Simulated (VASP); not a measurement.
## CeO2: electronic free energy of the static lattice less the lowest against volume, fitted and tested on a withheld row

System: CeO2, 1 Ce and 2 O in the cell, space group Fm-3m. From the study “CeO2 with LDA + U: from relaxation to properties”.

Method: LDA, DFT+U (Ce f 7 eV), zero-moment start; plane waves and PAW (Ce, O) (VASP 6.6.1). Settings shared by all rows: PAW datasets (Ce, O), PAW release LDA 64, 7×7×7 k-mesh, ENCUT 520 eV, ISMEAR 0, SIGMA 0.05 eV. At LDA + U the magnetic starts gave no state below the non-magnetic one; other levels were not tested for magnetism. Semilocal functionals usually underestimate gaps. No search among competing phases was made, and a listed structure need not be the one stable at ambient conditions. All values are for a static lattice at zero temperature.

Each row is one run; the cell is scaled evenly and the fractional positions agree within 0.0002.

The table, with one value held back:

| volume (Å³/atom) | electronic free energy of the static lattice less the lowest (meV/atom) |
| --- | --- |
| 12.495 | 37.35 |
| 12.761 | ? |
| 13.027 | 4.20 |
| 13.292 | 0.00 |
| 13.558 | 2.98 |
| 13.824 | 12.32 |
| 14.09 | 27.42 |

Q: Fit the rows given and predict the electronic free energy of the static lattice less the lowest at volume = 12.761 Å³/atom.

**Law.** Energy against volume follows the Birch–Murnaghan form, which is a polynomial in the Eulerian strain: third order, a cubic in t = (V/13.292)^(−2/3) − 1. In symbols, E = c0 + c1 t + c2 t² + c3 t³, with electronic free energy of the static lattice less the lowest in meV/atom.

**Fit.** Least squares on 6 rows gives c0 = 0.02094, c1 = 37.1895, c2 = 20002.4 and c3 = 4557.02.

| volume (Å³/atom) | t | computed | fit | computed − fit |
| --- | --- | --- | --- | --- |
| 12.495 | 0.042084 | 37.35 | 37.351 | -0.001 |
| 13.027 | 0.013516 | 4.20 | 4.189 | 0.011 |
| 13.292 | 0 | 0.00 | 0.021 | -0.021 |
| 13.558 | -0.013123 | 2.98 | 2.967 | 0.013 |
| 13.824 | -0.025823 | 12.32 | 12.321 | -0.001 |
| 14.09 | -0.038123 | 27.42 | 27.421 | -0.001 |

The slope vanishes at t = -9.30e-4, so the minimum lies at V = 13.292 × (1 + t)^(−3/2) = 13.31 Å³/atom. There B = V d²E/dV² = (4/9)(1 + t)² (d²E/dt²) / V = 213 GPa.

**Prediction.** At volume = 12.761 Å³/atom, t = 0.027552, so the law predicts 16.325 meV/atom. The computed value is 16.35 meV/atom, 0.025 above the prediction. The row lies between fitted rows, so this is an interpolation. The miss is 2.3 times the rms residual of the fit, 0.011.

Wall times in the study that this comes from, which may hold more runs than are used here (VASP, SCF, LDA+U, spin-polarised, CeO2, 3 atoms, k-mesh 7×7×7, cutoff 520 eV): 7 runs, 36 to 69 s each, on 8 MPI ranks of Intel Xeon Platinum 8488C (Sapphire Rapids), shared host.

[Hosts, paths, dates, database ids (printed as entryN), source tags and the programs' standing remarks are cut or masked in the printed files.]

[A measured line is paired with the nearest computed mode of its activity, which favours agreement.]

[In band tables of VASP the shares of atoms and orbitals are scaled to a sum of 1 inside the atoms' spheres.]
